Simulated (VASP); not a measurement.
# Si15C15F (a cell with a defect) in VASP: further runs, part 2 of 2

VASP 6.6.1. The steps go on from the part before.

**3. Single point, PBE**

The input, INCAR:

```
SYSTEM = Si15C15F
PREC     = Accurate       ! precision mode
ENCUT    = 520            ! plane-wave cutoff, eV
EDIFF    = 1E-6           ! SCF threshold, eV
ISMEAR   = -1             ! smearing method
SIGMA    = 0.01           ! smearing width, eV
LREAL    = Auto         
LASPH    = .TRUE.         ! aspherical terms in the spheres
NELM     = 120            ! most SCF steps
ALGO     = Normal         ! electronic algorithm
ISIF     = 2              ! what is computed and relaxed
LWAVE    = .FALSE.        ! write WAVECAR
LCHARG   = .FALSE.        ! write CHGCAR
GGA      = PE             ! functional
NELECT   = 126.0        
NBANDS   = 84             ! bands
GGA_COMPAT= .FALSE.
```

The input, KPOINTS:

```
Automatic mesh
0
Gamma
  1 1 1
  0.25 0.25 0.25
```

The input, POSCAR:

```
Si15C15F
1.0
    6.1879230256      0.0000000581      0.0000000000
   -3.0939615631      5.3588985078      0.0000000000
    0.0000000000      0.0000000000     10.1287833594
Si C F
15 15 1
Direct
    0.3383825450      0.1690542082      0.9385738265
    0.0098939901     -0.0001847244      0.7017238671
   -0.0005599741      0.0130100090      0.1912583561
    0.3344726725      0.6654219668      0.9365447957
    0.1705432820      0.8132310063      0.4307214464
    0.0043575804      0.4963344037      0.6863151560
   -0.0042916931      0.5035796022      0.1882458419
    0.8369241172      0.1680132257      0.9384868666
    0.6597760312      0.3230476458      0.4302602834
    0.5022332407     -0.0060196222      0.6880243931
    0.4965129021      0.0052800707      0.1836249307
    0.8393896424      0.6695046484      0.9403825690
    0.5929214997      0.7849661604      0.4240710830
    0.5094598450      0.5011699236      0.6884246824
    0.4943696153      0.5007677096      0.1859689847
    0.3441775875      0.1673602600      0.7500459178
    0.1645244547      0.3468282538      0.2435951554
    0.0044226949      0.0043143326      0.0020956575
    0.3376488195      0.6616434768      0.7480639337
    0.1607611227      0.8417523598      0.2503292776
   -0.0247745006      0.5065643178      0.5022259745
    0.0019246861      0.5020752049      0.0001382473
    0.8379493742      0.1617723274      0.7472666924
    0.6602079540      0.3354600305      0.2465397832
    0.4932911433     -0.0045820049      0.5008809946
    0.5009728473     -0.0001153647     -0.0014190461
    0.8435768693      0.6656447534      0.7528327010
    0.6607356481      0.8365783783      0.2472457309
    0.5453447995      0.5149697771      0.5079965086
    0.5027986724      0.5029928592     -0.0013119376
    0.0320632598      0.0107419380      0.5225504932
```

Potentials or basis: VASP PAW PBE potentials, release 64 (Si, C, F).

The run is started by

```bash
cat potpaw_PBE.64/Si/POTCAR potpaw_PBE.64/C/POTCAR potpaw_PBE.64/F/POTCAR > POTCAR
mpirun -np 1 vasp_std > vasp.out
```

Wall time 8.2 min (1 thread of AMD EPYC (Zen 3), shared host); peak memory 0.45 GiB.

Results (log left out):

- Free energy: -238.3202 eV
- Largest force: 0.408 eV/Å

Forces in eV/Å, atoms in the order of the input:
```
Si  -0.063  0.125  0.008
Si   0.160 -0.091  0.055
Si  -0.039 -0.094  0.041
Si  -0.021  0.071 -0.063
Si  -0.010 -0.291  0.278
Si   0.125 -0.087 -0.253
Si  -0.242  0.158  0.015
Si  -0.134  0.019 -0.088
Si   0.204  0.144  0.152
Si   0.102 -0.047 -0.033
Si  -0.120  0.067  0.014
Si  -0.272  0.027 -0.042
Si  -0.079  0.103 -0.064
Si   0.103 -0.024  0.120
Si   0.006  0.027 -0.066
C   -0.205 -0.003 -0.049
C    0.282 -0.057  0.016
C   -0.041 -0.040  0.058
C   -0.165  0.097  0.092
C    0.102 -0.076 -0.106
C   -0.183  0.214  0.019
C    0.125 -0.093  0.038
C   -0.209  0.193  0.068
C    0.173 -0.093 -0.061
C    0.083  0.029 -0.075
C    0.089 -0.058  0.025
C   -0.285  0.190  0.065
C    0.181 -0.020  0.101
C    0.142 -0.251 -0.288
C    0.137 -0.064  0.077
F    0.052 -0.077 -0.056
```

Levels at points of the mesh, in eV from the Fermi level:
```tsv
k point	band 60	band 61	band 62	band 63	band 64	band 65	band 66	band 67
(0.25, 0.25, 0.25)	-1.76	-1.39	-1.16	-0.36	0.33	2.06	3.34	3.57
```

Caveat: the k points lie up to 0.59 Å⁻¹ apart; the cell carries a net charge on a neutralising background, which shifts energy and pressure; the cell is charged against a uniform background, so pressure and absolute levels hang on convention.

**4. Single point, PBE**

The input, INCAR:

```
PREC = Accurate
ENCUT = 520
EDIFF = 1E-6
ISMEAR = -1
SIGMA = 0.01
LREAL = Auto
LASPH = True
NELM = 120
ALGO = Normal
ISIF = 2
LWAVE = False
LCHARG = True
GGA = PE
LELF = True
LVHAR = True
NELECT = 126.0
NBANDS = 84
GGA_COMPAT = False
```

KPOINTS is that of step 3.

POSCAR: that of step 3 with these lines changed.

```diff
@@ -2,5 +2,5 @@
 1.0
-    6.1879230256      0.0000000581      0.0000000000
-   -3.0939615631      5.3588985078      0.0000000000
-    0.0000000000      0.0000000000     10.1287833594
+    6.1879230300      0.0000000560      0.0000000000
+   -3.0939615635      5.3588985120      0.0000000000
+    0.0000000000      0.0000000000     10.1287833600
 Si C F
```

Potentials or basis: VASP PAW PBE potentials, release 64 (Si, C, F).

The run is started by

```bash
cat potpaw_PBE.64/Si/POTCAR potpaw_PBE.64/C/POTCAR potpaw_PBE.64/F/POTCAR > POTCAR
mpirun -np 1 vasp_std > vasp.out
```

OUTCAR:

```text
PREC = Accurate
   ENCUT = 520
   EDIFF = 1E-6
   ISMEAR = -1
   LREAL = Auto
   LASPH = True
   NELM = 120
   ISIF = 2
   GGA = PE
   NELECT = 126.0

 ion  position               nearest neighbor table
   1  0.338  0.169  0.939-  26 1.88  30 1.89  18 1.90  16 1.91   2 2.98  11 3.02  15 3.07   4 3.08
                             8 3.09  12 3.09  14 3.10  12 3.10   8 3.10   4 3.10  10 3.12   3 3.14
   2  0.010  1.000  0.702-  31 1.82  23 1.85  16 1.86  27 1.86   1 2.98  12 3.00   8 3.02  10 3.07
                             6 3.09  14 3.09  14 3.10   6 3.10  10 3.13
   3  0.999  0.013  0.191-  17 1.87  20 1.88  28 1.90  18 1.92  15 3.04   7 3.05   8 3.07  11 3.09
                            11 3.10   5 3.14  12 3.14   1 3.14   7 3.14  15 3.15
   4  0.334  0.665  0.937-  30 1.88  22 1.90  26 1.90  19 1.91  15 3.07  10 3.07  12 3.08   8 3.08
                             1 3.08   6 3.09  11 3.10  14 3.10   1 3.10   8 3.11  12 3.11   7 3.13
   5  0.171  0.813  0.431-  21 1.81  20 1.84  25 1.87  31 2.03  13 2.71   7 2.97  11 3.06   9 3.09
                             6 3.10   9 3.10   3 3.14
   6  0.004  0.496  0.686-  21 1.88  19 1.89  27 1.89  23 1.90  14 3.08  10 3.08   4 3.09   2 3.09
                             5 3.10   8 3.10   2 3.10  10 3.11  14 3.11  12 3.15
   7  0.996  0.504  0.188-  17 1.83  24 1.89  22 1.91  20 1.92   5 2.97   9 3.04  12 3.05   3 3.05
                            11 3.09  15 3.09  15 3.09  11 3.10   8 3.10   4 3.13   3 3.14
   8  0.837  0.168  0.938-  18 1.89  22 1.90  26 1.90  23 1.94   2 3.02   3 3.07   4 3.08  11 3.08
                             1 3.09  12 3.09  12 3.10   1 3.10   6 3.10   7 3.10  10 3.11   4 3.11
   9  0.660  0.323  0.430-  29 1.84  21 1.85  24 1.86  25 1.90  11 3.02   7 3.04  15 3.08  13 3.09
                             5 3.09   5 3.10  13 3.14
  10  0.502  0.994  0.688-  19 1.88  16 1.88  25 1.90  23 1.90   2 3.07   4 3.07  14 3.07   6 3.08
                             8 3.11   6 3.11  14 3.12   1 3.12   2 3.13  13 3.14
  11  0.497  0.005  0.184-  26 1.88  24 1.88  28 1.90  20 1.92  13 2.99   1 3.02   9 3.02   5 3.06
                            15 3.07   8 3.08   7 3.09   3 3.09   4 3.10   3 3.10   7 3.10  15 3.12
  12  0.839  0.670  0.940-  22 1.87  30 1.90  18 1.90  27 1.90   2 3.00   7 3.05   4 3.08   1 3.09
                             8 3.09   8 3.10   1 3.10  15 3.10  14 3.10   4 3.11   3 3.14   6 3.15
  13  0.593  0.785  0.424-  29 1.76  28 1.83  25 1.87   5 2.71  15 2.87  11 2.99   9 3.09  14 3.10
                            10 3.14   9 3.14
  14  0.509  0.501  0.688-  29 1.84  19 1.88  16 1.89  27 1.91  10 3.07   6 3.08   2 3.09   1 3.10
                             2 3.10  13 3.10   4 3.10  12 3.10   6 3.11  10 3.12
  15  0.494  0.501  0.186-  17 1.86  24 1.88  30 1.90  28 1.90  13 2.87   3 3.04   4 3.07  11 3.07
                             1 3.07   9 3.08   7 3.09   7 3.09  12 3.10  11 3.12   3 3.15
  16  0.344  0.167  0.750-   2 1.86  10 1.88  14 1.89   1 1.91
  17  0.165  0.347  0.244-   7 1.83  15 1.86   3 1.87
  18  0.004  0.004  0.002-   8 1.89  12 1.90   1 1.90   3 1.92
  19  0.338  0.662  0.748-  14 1.88  10 1.88   6 1.89   4 1.91
  20  0.161  0.842  0.250-   5 1.84   3 1.88   7 1.92  11 1.92
  21  0.975  0.507  0.502-   5 1.81   9 1.85   6 1.88
  22  0.002  0.502  0.000-  12 1.87   4 1.90   8 1.90   7 1.91
  23  0.838  0.162  0.747-   2 1.85   6 1.90  10 1.90   8 1.94
  24  0.660  0.335  0.247-   9 1.86  15 1.88  11 1.88   7 1.89
  25  0.493  0.995  0.501-  13 1.87   5 1.87   9 1.90  10 1.90
  26  0.501  1.000  0.999-  11 1.88   1 1.88   4 1.90   8 1.90
  27  0.844  0.666  0.753-   2 1.86   6 1.89  12 1.90  14 1.91
  28  0.661  0.837  0.247-  13 1.83  11 1.90   3 1.90  15 1.90
  29  0.545  0.515  0.508-  13 1.76   9 1.84  14 1.84
  30  0.503  0.503  0.999-   4 1.88   1 1.89  15 1.90  12 1.90
  31  0.032  0.011  0.523-   2 1.82   5 2.03

  LATTYP: Found a hexagonal cell.
 ALAT       =     6.1879230300
 C/A-ratio  =     1.6368631786

  Lattice vectors:

 A1 = (   6.1879230300,   0.0000000560,   0.0000000000)
 A2 = (  -3.0939615635,   5.3588985120,   0.0000000000)
 A3 = (   0.0000000000,   0.0000000000,  10.1287833600)
[... 155 lines left out ...]
   NGXF,Y,Z  is equivalent  to a cutoff of  25.79, 25.79, 26.26 a.u.
 SYSTEM =  unknown system
   PREC   = accura    normal or accurate (medium, high low for compatibility)
   ISTART =      0    job   : 0-new  1-cont  2-samecut
   ICHARG =      2    charge: 1-file 2-atom 10-const
   ISPIN  =      1    spin polarized calculation?
   LNONCOLLINEAR =      F non collinear calculations
   LSORBIT =      F    spin-orbit coupling
   LASPH  =      T    aspherical Exc in radial PAW
   ENCUT  =  520.0 eV  38.22 Ry    6.18 a.u.  11.51 11.51 18.83*2*pi/ulx,y,z
   NELM   =    120;   NELMIN=  2; NELMDL= -5     # of ELM steps
   EDIFF  = 0.1E-05   stopping-criterion for ELM
   LREAL  =      T    real-space projection
   EDIFFG = 0.1E-04   stopping-criterion for IOM
   NSW    =      0    number of steps for IOM
   IBRION =     -1    ionic relax: 0-MD 1-quasi-New 2-CG
   NFREE  =      0    steps in history (QN), initial steepest desc. (CG)
   ISIF   =      2    stress and relaxation
   ISYM   =      2    0-nonsym 1-usesym 2-fastsym
   POTIM  = 0.5000    time-step for ionic-motion
   TEBEG  =    0.0;   TEEND  =   0.0 temperature during run
   PSTRESS=    0.0 pullay stress
   NELECT =     126.0000    total number of electrons
   NUPDOWN=      -1.0000    fix difference up-down
   EMIN   =  10.00;   EMAX   =-10.00  energy-range for DOS
   EFERMI =   0.00;   METHOD = LEGACY
   ISMEAR =    -1;   SIGMA  =   0.01  broadening in eV -4-tet -1-fermi 0-gaus
   EFERMI_NEDOS =   21; number of points for ismear=-14 and -15
   IALGO  =     38    algorithm
   IMIX   =      4    mixing-type and parameters
     AMIX     =   0.40;   BMIX     =  1.00
     AMIX_MAG =   1.60;   BMIX_MAG =  1.00
  volume/ion in A,a.u.               =      10.83        73.12
  Fermi-wavevector in a.u.,A,eV,Ry     =   1.180699  2.231197 18.967196  1.394050
  Thomas-Fermi vector in A             =   2.316986
   LORBIT       =      0    0 simple, 1 ext, 2 COOP (PROOUT), +10 PAW based schemes
   GGA     = PE    functional components
   LHFCALC =     F    Hartree Fock is set to
   AEXX    =    0.0000 exact exchange contribution
   IVDW    =     0    specifies the selected vdW correction
   LEPSILON=     F    determine dielectric tensor
   LRPA    =     F    only Hartree local field effects (RPA)
 non-spin polarized calculation
  energy-cutoff  :      520.00
  volume of cell :      335.88
 maximum number of plane-waves:      9024
 NGX is ok and might be reduce to    48
   NGX = 23   NGY = 23   NGZ = 37

 number of electron     125.9999988 magnetization

 Free energy of the ion-electron system (eV)
  ---------------------------------------------------
  ext. energy  EPLUGINS =         0.00000000
  ---------------------------------------------------
  free energy    TOTEN  =      -238.32021136 eV

  energy without entropy =     -238.32021135  energy(sigma->0) =     -238.32021136

 E-fermi :   7.7765     XC(G=0): -11.0237

 val. band max:        7.6114612693   @ k =  -0.2500  -0.2500   0.2500
 cond. band min:       7.9416130585   @ k =   0.5000   0.2500   0.2500
 fundamental gap:      0.3301517892
 Fermi energy:         7.7765362709

 k-point     1 :       0.2500    0.2500    0.2500
  band No.  band energies     occupation
      1     -18.2523      2.00000
      2      -7.0667      2.00000
      3      -6.5427      2.00000
      4      -6.1339      2.00000
      5      -5.9630      2.00000
      6      -5.6320      2.00000
[... 457 lines left out ...]
     74      12.6415      0.00000
     75      12.8176      0.00000
 [bands above 75 left out]

------------------------ aborting loop because EDIFF is reached ----------------------------------------

  FORCE on cell =-STRESS in cart. coord.  units (eV):
  Direction    XX          YY          ZZ          XY          YZ          ZX
  --------------------------------------------------------------------------------------
  -------------------------------------------------------------------------------------
  Total      -10.0897878    -15.1279418     -4.1621637     -1.6162796     -1.2614676      4.3004239
  in kB      -48.1298929    -72.1626888    -19.8541832     -7.7099110     -6.0174012     20.5137059
  external PRESSURE =     -46.7155883 kB  Pullay stress =       0.0000000 kB

 VOLUME and BASIS-vectors are now :
 -----------------------------------------------------------------------------
  energy-cutoff  :      520.00
  volume of cell :      335.88
      direct lattice vectors                 reciprocal lattice vectors
     6.187923030  0.000000056  0.000000000     0.161605112  0.093302757  0.000000000
    -3.093961564  5.358898512  0.000000000    -0.000000002  0.186605511  0.000000000
     0.000000000  0.000000000 10.128783360     0.000000000  0.000000000  0.098728541

 POSITION                                       TOTAL-FORCE (eV/Angst)
 -----------------------------------------------------------------------------------
      1.57084      0.90594      9.50661        -0.063255      0.124718      0.007765
     -3.03217      5.35791      7.10761         0.159725     -0.090724      0.054963
      6.14421      0.06972      1.93721        -0.038836     -0.094425      0.040823
      0.01090      3.56593      9.48606        -0.020625      0.071250     -0.063409
     -1.46080      4.35802      4.36268        -0.009580     -0.290531      0.278282
     -1.50868      2.65981      6.95154         0.125127     -0.087190     -0.253233
[... 23 lines left out ...]
      1.55504      2.69549     10.11550         0.137099     -0.063573      0.077193
      0.16517      0.05756      5.29280         0.052449     -0.076502     -0.055762
 -----------------------------------------------------------------------------------
    total drift:                               -0.021941      0.009786     -0.003939

  FREE ENERGIE OF THE ION-ELECTRON SYSTEM (eV)
  ---------------------------------------------------
  free  energy   TOTEN  =      -238.3202113594 eV

  energy  without entropy=     -238.3202113512  energy(sigma->0) =     -238.32021136
```

It took 7.8 min on 1 thread of Intel Xeon 8481C, shared host; peak memory 0.48 GiB.

What came out:

```yaml
Free_energy: -238.3202 eV
Largest_force: 0.408 eV/Å
```

Forces in eV/Å, atoms in the order of the input:
```
Si  -0.063  0.125  0.008
Si   0.160 -0.091  0.055
Si  -0.039 -0.094  0.041
Si  -0.021  0.071 -0.063
Si  -0.010 -0.291  0.278
Si   0.125 -0.087 -0.253
Si  -0.242  0.158  0.015
Si  -0.134  0.019 -0.088
Si   0.204  0.144  0.152
Si   0.102 -0.047 -0.033
Si  -0.120  0.067  0.014
Si  -0.272  0.027 -0.042
Si  -0.079  0.103 -0.064
Si   0.103 -0.024  0.120
Si   0.006  0.027 -0.066
C   -0.205 -0.003 -0.049
C    0.282 -0.057  0.016
C   -0.041 -0.040  0.058
C   -0.165  0.097  0.092
C    0.102 -0.076 -0.106
C   -0.183  0.214  0.019
C    0.125 -0.093  0.038
C   -0.209  0.193  0.068
C    0.173 -0.093 -0.061
C    0.083  0.029 -0.075
C    0.089 -0.058  0.025
C   -0.285  0.190  0.065
C    0.181 -0.020  0.101
C    0.142 -0.251 -0.288
C    0.137 -0.064  0.077
F    0.052 -0.077 -0.056
```

Levels at points of the mesh, in eV from the Fermi level:
| k point | band 61 | band 62 | band 63 | band 64 | band 65 | band 66 |
| --- | --- | --- | --- | --- | --- | --- |
| (0.25, 0.25, 0.25) | -1.39 | -1.16 | -0.36 | 0.33 | 2.06 | 3.34 |

Caveat: the k points lie up to 0.59 Å⁻¹ apart; the cell carries a net charge on a neutralising background, which shifts energy and pressure; the cell is charged against a uniform background, so pressure and absolute levels hang on convention.
